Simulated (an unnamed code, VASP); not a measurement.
## CoSi2 in two plane-wave programs

Wanted: the spread between two codes on one cell, functional and k mesh. Of the first pair: The structure shown is the start of the unnamed-code relaxation below; VASP solves that cell, so the two are compared at the walk's first step.

Main program and level: unnamed code; plane waves, with VASP 6.6.1 beside it; PBEsol.

### 1. The structure

The structure is orthorhombic, space group Immm (No. 71). Conventional cell: a = 3.719 Å, b = 3.757 Å, c = 5.313 Å, α = 90.00°, β = 90.00°, γ = 90.00°. Nearest to Si lie 4 Co at 2.29 to 2.30 Å. Nearest to Co lie 8 Si at 2.29 to 2.30 Å. Farther neighbours are not listed.

### 2. The unnamed code: relaxation, PBEsol

The unnamed code runs on its PAW soft_1 files.

The two programs are compared at the cell with which this relaxation starts, whose forces are those of its first step.

The input, input.yaml:

```yaml
crystal:
  lattice:
    - [-0.0132813751, 2.6429936478, 2.6562750229]
    - [2.6429936478, -0.0132813751, 2.6562750229]
    - [2.6297122727, 2.6297122727, 0.0]
  atoms:
    - { symbol: Si, position: [0.25, 0.25, 0.25] }
    - { symbol: Si, position: [0.75, 0.75, 0.75] }
    - { symbol: Co, position: [0.0, 0.0, 0.0] }
  conventional_axes: [[0, 0, 1], [1, -1, 0], [1, 1, -1]]
kpoints:
  mp_grid: { grid: [16, 16, 16] }
hamiltonian:
  xc: pbesol
  pseudopotentials: { kind: paw, paw: { folder: soft_1 }, xc_functional: pbe }
scf:
  occupations: { method: methfessel_paxton, width: 0.2 }
output:
  forces: true
  stress: true
  eigenvalues: true
relax:
  adjacent_minimum: "off"
  f_tol: 0.001
  max_steps: 60
  cell: { stress_tol: 0.01, fix: [a, angles] }
```

Started as:

```bash
$ dft run input.yaml --threads 4 --pin off --max-ram 10240MiB --backend cpu --events-out ev --progress --plain --runs-dir out
```

Numbers of over 12 decimals in the logs are rounded to 6 here.

The program printed:

```text
Engine: dft, x86_64-unknown-linux-gnu
Pseudopotentials: kind: paw
Pseudopotential: Si, paw, valence charge 4, recommended cutoff 420 eV (normal), soft_1/Si.paw
Pseudopotential: Co, paw, valence charge 17, recommended cutoff 420 eV (normal), soft_1/Co.paw
Functional definition: PBEsol
  exchange = pbesol_x
  correlation = pbesol_c
Crystal: 3 atoms, lattice volume = 37.109 Å³
Basis set: ecut = 420 eV, 725 PW (Γ), exchange–correlation on 54×54×50 points (8 copies of the dense FFT grid, shifted against one another)
Bands: 17, of which v1, the nominal top of the filled ones, is band 13 counted from 1 (12 counted from 0)
Symmetry: 8 space group operations
Space group: Immm (ITA 71), of the structure as read, at distance tolerance 3.3e-5 Å
k-points: 621 of 4096
Non-local potential: Si, projectors of the file, l = 0: 2, l = 1: 2, l = 2: 1
Non-local potential: Co, projectors of the file, l = 0: 3, l = 1: 2, l = 2: 3, l = 3: 1
PAW form: soft (Blöchl's): semilocal exchange-correlation on the pseudo side does not see the compensation charge
PAW frozen core: Si, regenerated for the run's functional, and the local potential with it (the file was generated under x = pbe(κ = 0.804, μ = 0.219515), c = pbe(β = 0.066725))
PAW frozen core: Co, regenerated for the run's functional, and the local potential with it (the file was generated under x = pbe(κ = 0.804, μ = 0.219515), c = pbe(β = 0.066725))
PAW one-centre angular grid: Si, 110 points (default); XC on 64 Gauss nodes
PAW one-centre angular grid: Co, 590 points (default); XC on 64 Gauss nodes
Initial density: superposition of atomic densities (chi_scale 0.1, normalization cell, long waves kept (reshape's long-wave potential 0.00 eV rms))
Initial wavefunctions: pseudopotential atomic-orbital guess
Functional: x = pbesol(κ = 0.804, μ = 0.123457), c = pbesol(β = 0.046)
SCF iter   1: F=—  HF=-6338.934384 eV  |F-HF|=—  |Δ(HF+E_count)|=         —  Δρ=1.37e-1  dr2=7.79e0  ethr=3.10e-3  ⟨swp⟩=5.1  Hψ=53805  notcnv=0
preconditioner: auto → Kerker (q_TF=auto, 2.554 Å⁻¹)  [metal: Δε(μ)=0.010 eV  Ē_g=8.975 eV  σ=0.200 eV  W_gap=0.04  n_scr=14 (ndim 8)  ℏωp=25.1 eV  f_vac=0.000  D(μ)=0.93/eV (n_scr^D=8)]
SCF iter   2: F=—  HF=-6338.209828 eV  |F-HF|=—  |Δ(HF+E_count)|=   7.25e-1  S|Δr|=    0.00e0  Δρ=5.93e-2  dr2=2.02e0  ethr=3.10e-3  ⟨swp⟩=2.7  Hψ=22179  notcnv=0  defer=125
SCF iter   3: F=—  HF=-6337.746803 eV  |F-HF|=—  |Δ(HF+E_count)|=   4.63e-1  S|Δr|=    0.00e0  Δρ=2.11e-2  dr2=2.29e-1  ethr=3.10e-3  ⟨swp⟩=2.1  Hψ=18297  notcnv=0  defer=125
SCF iter   4: F=—  HF=-6337.718841 eV  |F-HF|=—  |Δ(HF+E_count)|=   2.80e-2  S|Δr|=    0.00e0  Δρ=9.65e-3  dr2=2.50e-2  ethr=9.16e-4  ⟨swp⟩=1.2  Hψ=15651  notcnv=0  defer=119
SCF iter   5: F=—  HF=-6337.718132 eV  |F-HF|=—  |Δ(HF+E_count)|=   7.09e-4  S|Δr|=    0.00e0  Δρ=3.34e-3  dr2=5.33e-3  ethr=9.98e-5  ⟨swp⟩=1.1  Hψ=10857  notcnv=0  defer=115
SCF iter   6: F=—  HF=-6337.717396 eV  |F-HF|=—  |Δ(HF+E_count)|=   7.36e-4  S|Δr|=    0.00e0  Δρ=8.59e-4  dr2=4.53e-4  ethr=2.13e-5  ⟨swp⟩=1.0  Hψ=10554  notcnv=0  defer=115
SCF iter   7: F=—  HF=-6337.717381 eV  |F-HF|=—  |Δ(HF+E_count)|=   1.49e-5  S|Δr|=    0.00e0  Δρ=1.39e-4  dr2=1.19e-5  ethr=1.81e-6  ⟨swp⟩=2.2  Hψ=15709  notcnv=0  defer=115
SCF iter   8: F=—  HF=-6337.717369 eV  |F-HF|=—  |Δ(HF+E_count)|=   1.23e-5  S|Δr|=    0.00e0  Δρ=1.46e-5  dr2=1.30e-7  ethr=4.75e-8  ⟨swp⟩=2.1  Hψ=13277  notcnv=0  defer=115
SCF iter   9: F=-6337.717369 eV  HF=-6337.717369 eV  |F-HF|=2.03e-9  |Δ(HF+E_count)|=   1.70e-8  S|Δr|=    0.00e0  Δρ=2.88e-6  dr2=2.59e-9  ethr=4.00e-10  ⟨swp⟩=6.0  Hψ=48694  notcnv=0
SCF 1 converged in 9 iterations: F = -6337.717369 eV  dr2 = 2.59e-9
  greatest PAW one-centre occupation: 1.000 electrons in one spin orbital (limit 2), on the Co atom at site 2 (counted from 0), in its partial waves of l = 1
relax step   1: F+E_penalty+E_count = -6337.71736913 eV  Δ(F+E_penalty+E_count) = +0.000e0 eV  max|allowed force component| = 9.911e-2 eV/Å  Δτ_max = 0.0000 Å  P = +2.018 GPa  Ω = 37.109 Å³  fix = [a, alpha, beta, gamma]  reactions: a +3.832 GPa  (9 SCF iters, dr2 threshold 1.00e-7 eV, accepted)
[...]
relax step   3: F+E_penalty+E_count = -6337.71934890 eV  Δ(F+E_penalty+E_count) = -6.506e-4 eV  max|allowed force component| = 2.465e-3 eV/Å  Δτ_max = 0.0054 Å  P = +0.702 GPa  Ω = 37.352 Å³  energy of the carried Pulay correction = -7.907e-5 eV  fix = [a, alpha, beta, gamma]  reactions: a +2.021 GPa  (5 SCF iters, dr2 threshold 3.00e-7 eV, accepted)
[...]
relax step   4: F+E_penalty+E_count = -6337.71934956 eV  Δ(F+E_penalty+E_count) = -6.525e-7 eV  max|allowed force component| = 4.508e-4 eV/Å  Δτ_max = 0.0006 Å  P = +0.656 GPa  Ω = 37.361 Å³  energy of the carried Pulay correction = -8.192e-5 eV  fix = [a, alpha, beta, gamma]  reactions: a +1.978 GPa  (4 SCF iters, dr2 threshold 1.15e-8 eV, accepted)
[...]
relax step   5: F+E_penalty+E_count = -6337.71934998 eV  Δ(F+E_penalty+E_count) = -4.262e-7 eV  max|allowed force component| = 5.201e-6 eV/Å  Δτ_max = 0.0001 Å  P = +0.661 GPa  Ω = 37.360 Å³  energy of the carried Pulay correction = -8.160e-5 eV  fix = [a, alpha, beta, gamma]  reactions: a +1.983 GPa  (4 SCF iters, dr2 threshold 2.61e-10 eV, accepted)
[...]
relax step   6: F+E_penalty+E_count = -6337.71943037 eV  Δ(F+E_penalty+E_count) = -8.039e-5 eV  max|allowed force component| = 4.413e-6 eV/Å  Δτ_max = 0.0000 Å  P = +0.660 GPa  Ω = 37.360 Å³  fix = [a, alpha, beta, gamma]  reactions: a +1.982 GPa  stress off target by 1.72e-3 GPa on what of the cell is left free  SCF on the basis re-selected at this cell (its energy is not comparable with the rows above)  (6 SCF iters)
basis re-selected at this cell: Δ(F+E_penalty+E_count) = -8.039e-5 eV, ΔP = -0.001 GPa vs the last step (what re-selecting the basis moved, of the pressure what is left beyond the Pulay correction that the steps carried, after the strain that the cell walked since its last selection, with what the two solves' SCF thresholds leave and, on support functions, any second-order correction that the steps lacked; it is no m [...]
SCF converged after 6 iterations
Stability not checked: this state was not tested for a lower state beside it, because cold or Methfessel-Paxton smearing, or corrected tetrahedra, fill the levels in a way that the test cannot read (fill_not_monotonic; see scf.lower_state_search)
Free energy (F): -6337.719430 eV
Harris-Foulkes:  -6337.719430 eV  (|F-HF|=1.82e-12)
Internal energy: -6337.720136 eV  (E = F + TS)
E sigma→0 (E₀):  -6337.719607 eV
Entropy (-TS):   0.000706 eV (0.235 meV/atom)
Fermi energy:    13.204373 eV
--- Per-component energies (eV) ---
  E_band       = -276.107647
  E_kinetic    = 386.137092
  E_local      = -3879.153655  (includes V_loc(G=0)·N_el)
  E_nonlocal   = 481.234345
  E_hartree    = 1759.458491
  E_xc         = -208.925169
  E_vxc        = -221.330146  (∫ρ·V_xc dr)
  E_paw        = -2536.653428  (= ΣΔE_a)
  E_vpaw       = -561.912279  (= ΣTr[D̂ρ^β])
  E_aug_tail   = 0.000027  (compensation charges beyond the density's cutoff)
  E_ewald      = -2340.069380
  E_core_change = 0.251541  (= ΣΔE_core)
  E_smearing   = 0.000706  (= −TS)
  E_closure    = 0.000000  (closes the sum)
  Σ components = -6337.719430   (vs F -6337.719430, Δ=0.00e0)
--- Forces (eV/Å), atoms counted from 1 ---
  atom   1  Si     0.00000000    -0.00000000    -0.00000441
  atom   2  Si    -0.00000000     0.00000000     0.00000441
  atom   3  Co     0.00000000     0.00000000    -0.00000000
  max |Σ_I F_I| component: 2.78e-17 eV/Å
--- Stress (GPa, compression-positive) ---
        0.990317       0.992039      -0.000000
        0.992039       0.990317       0.000000
       -0.000000       0.000000      -0.000107
  P = ⅓ Tr σ = 0.6602 GPa (6.602 kbar)
--- Band table (eV; the first three rows and the last of 621) ---
  k-point 0: bands = [... 9 lower, 11.2506, 14.2667, 16.5685, 16.5794, 16.6842, 16.7802, 16.8023, 16.8672]
  k-point 1: bands = [... 9 lower, 11.2304, 14.3263, 15.5932, 16.0571, 16.1789, 17.2279, 17.3507, 17.9587]
  k-point 2: bands = [... 9 lower, 11.1787, 14.0456, 15.0216, 15.5125, 15.6240, 17.7202, 17.7278, 18.4629]
  k-point 620: bands = [... 9 lower, 11.1556, 11.1772, 11.1799, 11.8420, 14.9849, 16.1636, 21.8141, 23.0847]
--- Relaxed structure (5 steps of the walk, 5 accepted, 1 SCFs on fresh bases) ---
  F+E_penalty+E_count = -6337.71943037 eV   max|allowed force component| = 4.413e-6 eV/Å   (the final SCF, on the basis selected at the relaxed cell)
  cell:  # Å, volume = 37.3602 Å³
    - [-0.014494, 2.644206, 2.671784]
    - [2.644206, -0.014494, 2.671784]
    - [2.629712, 2.629712, 0.0]
  atoms:
    - { symbol: Si, position: [0.251704, 0.251704, 0.248296] }
    - { symbol: Si, position: [0.748296, 0.748296, 0.751704] }
    - { symbol: Co, position: [0, 0, 0] }
```

It took 70 s on 4 threads of Intel Xeon at 2.50GHz (Skylake/Cascade Lake), shared host; peak memory 0.69 GiB.

The column dr2 measures how far the density is from self-consistency, as an energy; F and HF (Harris–Foulkes) agree once it is small.

### 3. VASP: single point, PBEsol, start cell, pair 1

The same cell, functional, mesh and smearing now go to VASP, with its own data sets.

Lines of VASP's logs that name or quote its potential files are left out.

The input, INCAR:

```
SYSTEM = CoSi2
PREC = Accurate
ENCUT = 520
EDIFF = 1E-06
NELM = 120
ISMEAR = 1
SIGMA = 0.2
LREAL = .FALSE.
ALGO = Normal
GGA = PS
NBANDS = 14
LASPH = .TRUE.
LORBIT = 11
LWAVE = .FALSE.
LCHARG = .FALSE.
ISIF = 2
GGA_COMPAT = .FALSE.
KPAR = 2
```

The input, POSCAR:

```
CoSi2
1.0
   -0.0132810000      2.6429940000      2.6562750000
    2.6429940000     -0.0132810000      2.6562750000
    2.6297120000      2.6297120000      0.0000000000
Si Co
2 1
Direct
    0.2500000941      0.2500000941      0.2499998108
    0.7500000941      0.7500000941      0.7499996207
    0.0000000000      0.0000000000      0.0000000000
```

The input, KPOINTS:

```
Automatic mesh
0
Gamma
16 16 16
0 0 0
```

The projector-augmented-wave data sets are Si and Co (PBE family, release 64).

Started as:

```bash
$ mpirun -np 2 vasp_std
```

The program printed:

```text
[banner, memory and clock lines left out]
running    2 mpi-ranks, on    1 nodes
 distrk:  each k-point on    1 cores,    2 groups
 distr:  one band on    1 cores,    1 groups

 POSCAR found type information on POSCAR SiCo
 POSCAR found :  2 types and       3 ions
|                                                                             |
|               ----> ADVICE to this user running VASP <----                  |
|                                                                             |
|     You enforced a specific xc type in the INCAR file but a different       |
|     [... a line on the potential file left out ...]
|     I HOPE YOU KNOW WHAT YOU ARE DOING!                                     |
|                                                                             |

 LDA part: xc-table for (Slater+PW92), standard interpolation
 POSCAR, INCAR and KPOINTS ok, starting setup
 FFT: planning ... GRIDC
 FFT: planning ... GRID_SOFT
 FFT: planning ... GRID
 WAVECAR not read
 entering main loop
       N       E                     dE             d eps       ncg     rms          rms(c)
DAV:   1     0.646865758623E+02    0.64687E+02   -0.69344E+03 17444   0.117E+03
DAV:   2    -0.188665326048E+02   -0.83553E+02   -0.75769E+02 18342   0.227E+02
DAV:   3    -0.225346587254E+02   -0.36681E+01   -0.35756E+01 22872   0.541E+01
DAV:   4    -0.226052791041E+02   -0.70620E-01   -0.70546E-01 20686   0.715E+00
DAV:   5    -0.226074479308E+02   -0.21688E-02   -0.21686E-02 23306   0.132E+00    0.155E+01
DAV:   6    -0.260744926484E+02   -0.34670E+01   -0.32319E+01 20036   0.122E+02    0.175E+01
DAV:   7    -0.210143888771E+02    0.50601E+01   -0.13987E+01 22216   0.952E+01    0.362E+00
DAV:   8    -0.210156815320E+02   -0.12927E-02   -0.95515E-01 21454   0.705E+00    0.192E+00
DAV:   9    -0.209773937262E+02    0.38288E-01   -0.96977E-02 21532   0.625E+00    0.460E-01
DAV:  10    -0.209769707682E+02    0.42296E-03   -0.68746E-03 25970   0.118E+00    0.105E-01
DAV:  11    -0.209768250919E+02    0.14568E-03   -0.58913E-04 25446   0.461E-01    0.402E-02
DAV:  12    -0.209768349636E+02   -0.98717E-05   -0.34177E-05 20308   0.480E-02    0.205E-02
DAV:  13    -0.209768335498E+02    0.14138E-05   -0.30220E-06 21850   0.243E-02    0.571E-03
DAV:  14    -0.209768335522E+02   -0.24556E-08   -0.68156E-07 12356   0.123E-02
   1 F= -.20976834E+02 E0= -.20977091E+02  d E =0.772074E-03
```

Hardware: 2 MPI ranks of Intel Xeon Platinum 8488C (Sapphire Rapids), shared host.

Parts of OUTCAR (step 3):

```text
ion  position               nearest neighbor table
   1  0.250  0.250  0.250-   3 2.29   3 2.29   3 2.30   3 2.30   2 2.64   2 2.64   2 2.64   2 2.64
                             2 2.66   2 2.66
   2  0.750  0.750  0.750-   3 2.29   3 2.29   3 2.30   3 2.30   1 2.64   1 2.64   1 2.64   1 2.64
                             1 2.66   1 2.66
   3  0.000  0.000  0.000-   2 2.29   1 2.29   1 2.29   2 2.29   1 2.30   1 2.30   2 2.30   2 2.30

  LATTYP: Found a body centered orthorhombic cell.
 ALAT       =     3.7189743755
 B/A-ratio  =     1.0101011061
 C/A-ratio  =     1.4284986837

 Subroutine GETGRP returns: Found  8 space group operations
 (whereof  8 operations were pure point group operations)

The static configuration has the point symmetry D_2h.

 Found    621 irreducible k-points:

   k-points           NKPTS =    621   k-points in BZ     NKDIM =    621   number of bands    NBANDS=     14

   dimension x,y,z NGX =    28 NGY =   28 NGZ =   28
   dimension x,y,z NGXF=    56 NGYF=   56 NGZF=   56

   ENCUT  =  520.0 eV  38.22 Ry    6.18 a.u.   6.97  6.97  6.91*2*pi/ulx,y,z

   NELECT =      17.0000    total number of electrons

 k-points in reciprocal lattice and weights: Automatic mesh
   0.00000000  0.00000000  0.00000000       0.000
   0.06250000  0.00000000  0.00000000       0.001
   0.12500000  0.00000000  0.00000000       0.001
   0.18750000  0.00000000  0.00000000       0.001
   0.25000000  0.00000000  0.00000000       0.001
   0.31250000  0.00000000  0.00000000       0.001
   0.37500000  0.00000000  0.00000000       0.001
   0.43750000  0.00000000  0.00000000       0.001
   0.50000000  0.00000000  0.00000000       0.000
[...]
0.25000000  0.25000000  0.50000000       0.000
  -0.25000000  0.25000000  0.50000000       0.000

 average (electrostatic) potential at core
       1 -78.6859       2 -78.6859       3 -77.6581

 E-fermi :  10.4486

 k-point     1 :       0.0000    0.0000    0.0000
  band No.  band energies     occupation
    ...
      2       6.2021      2.00000
      3       6.2417      2.00000
      4       6.2457      2.00000
      5       8.4348      2.00000
      6       8.4595      2.00000
      7      11.5972     -0.00000
      8      13.8469     -0.00000
      9      13.8731     -0.00000
     10      13.9641     -0.00000
     11      13.9969     -0.00000
    ...

 k-point     2 :       0.0625    0.0000    0.0000
  band No.  band energies     occupation
    ...
      2       6.0715      2.00000
      3       6.2548      2.00000
      4       6.2637      2.00000
      5       8.4159      2.00000
      6       8.4411      2.00000
      7      11.6144     -0.00000
      8      12.8290     -0.00000
      9      13.3719     -0.00000
     10      13.4502     -0.00000
     11      14.5638      0.00000
    ...

 k-point     3 :       0.1250    0.0000    0.0000
  band No.  band energies     occupation
    ...
      2       5.6709      2.00000
      3       6.3138      2.00000
      4       6.3266      2.00000
      5       8.3682      2.00000
      6       8.3942      2.00000
      7      11.1977     -0.00000
      8      12.4087     -0.00000
      9      12.8246     -0.00000
     10      12.8906     -0.00000
     11      15.0376      0.00000
    ...

  Total        0.5047922      0.5047922      0.3854594      0.3813398      0.0000001      0.0000001
  in kB       21.7941023     21.7941023     16.6419797     16.4641187      0.0000031      0.0000031
  external PRESSURE =      20.0767281 kB  Pullay stress =       0.0000000 kB

  energy-cutoff  :      520.00
  volume of cell :       37.11
      direct lattice vectors                 reciprocal lattice vectors
    -0.013281000  2.642994000  2.656275000    -0.188233523  0.188233523  0.188233523
     2.642994000 -0.013281000  2.656275000     0.188233523 -0.188233523  0.188233523
     2.629712000  2.629712000  0.000000000     0.190134889  0.190134889 -0.188233594

 POSITION                                       TOTAL-FORCE (eV/Angst)
 -----------------------------------------------------------------------------------
      1.31486      1.31486      1.32814         0.000000      0.000000      0.099793
      3.94457      3.94457      3.98441        -0.000000     -0.000000     -0.099793
      0.00000      0.00000      0.00000         0.000000     -0.000000      0.000000
 -----------------------------------------------------------------------------------
    total drift:                               -0.000023     -0.000023      0.000021

  FREE ENERGIE OF THE ION-ELECTRON SYSTEM (eV)
  ---------------------------------------------------
  free  energy   TOTEN  =       -20.9768335522 eV

  energy  without entropy=      -20.9776056266  energy(sigma->0) =      -20.97709091

 total charge
# of ion       s       p       d       tot
------------------------------------------
    1        0.716   0.894   0.000   1.611
    2        0.716   0.894   0.000   1.611
    3        0.561   0.763   7.639   8.963
--------------------------------------------------
tot          1.994   2.552   7.639  12.185

[... 3 further parts left out ...]
```

This run has no spin polarisation, so a moment on Co, if there is one, isn't seen. Its electron count is odd, so without a moment it is a metal by construction. The PAW data sets were made with PBE, which is usual practice but a small mismatch for other functionals.

### 4. Side by side

Known differences besides the potentials themselves: the data sets hold 25 valence electrons in the unnamed code (on its PAW soft_1 files) and 17 in VASP; the cutoff is 420 eV in the unnamed code and 520 eV in VASP; the unnamed code makes its cores anew for this functional, VASP keeps those of its PBE data sets. Total energies have different zeros and are not compared.

Forces (eV/Å; atoms numbered as in POSCAR):

| atom | unnamed code x, y, z | VASP x, y, z |
| --- | --- | --- |
| Si1 | 0.000, 0.000, 0.099 | 0.000, 0.000, 0.100 |
| Si2 | 0.000, 0.000, -0.099 | 0.000, 0.000, -0.100 |
| Co3 | 0.000, 0.000, 0.000 | 0.000, 0.000, 0.000 |

The forces differ by 0.3 meV/Å r.m.s., which is 0.7 % of the r.m.s. force of 0.047 eV/Å (both taken over all components).

### 5. The unnamed code: relaxation, PBEsol

This run makes the geometry at which the two programs are then compared. The cell compared in this pair holds 37.36 Å³, against 37.11 Å³ for the pair before.

The structure compared here is the end of the unnamed-code relaxation.

This is the run of step 2 again, met here at its other cell.

(Part 1 of 2 ends here.)

[Lines on the potential files, build, host, timing and source positions are cut from VASP's logs without a mark.]

[Logs are printed without paths, hosts, clocks, repeated set-up lines and the standing remarks that a program may print on its own settings, such as how far it seeks lower states.]

[Hosts, paths, dates, database ids (printed as entryN), source tags and the programs' standing remarks are cut or masked in the printed files.]

[VASP runs that did not converge can be left out without a line of their own.]
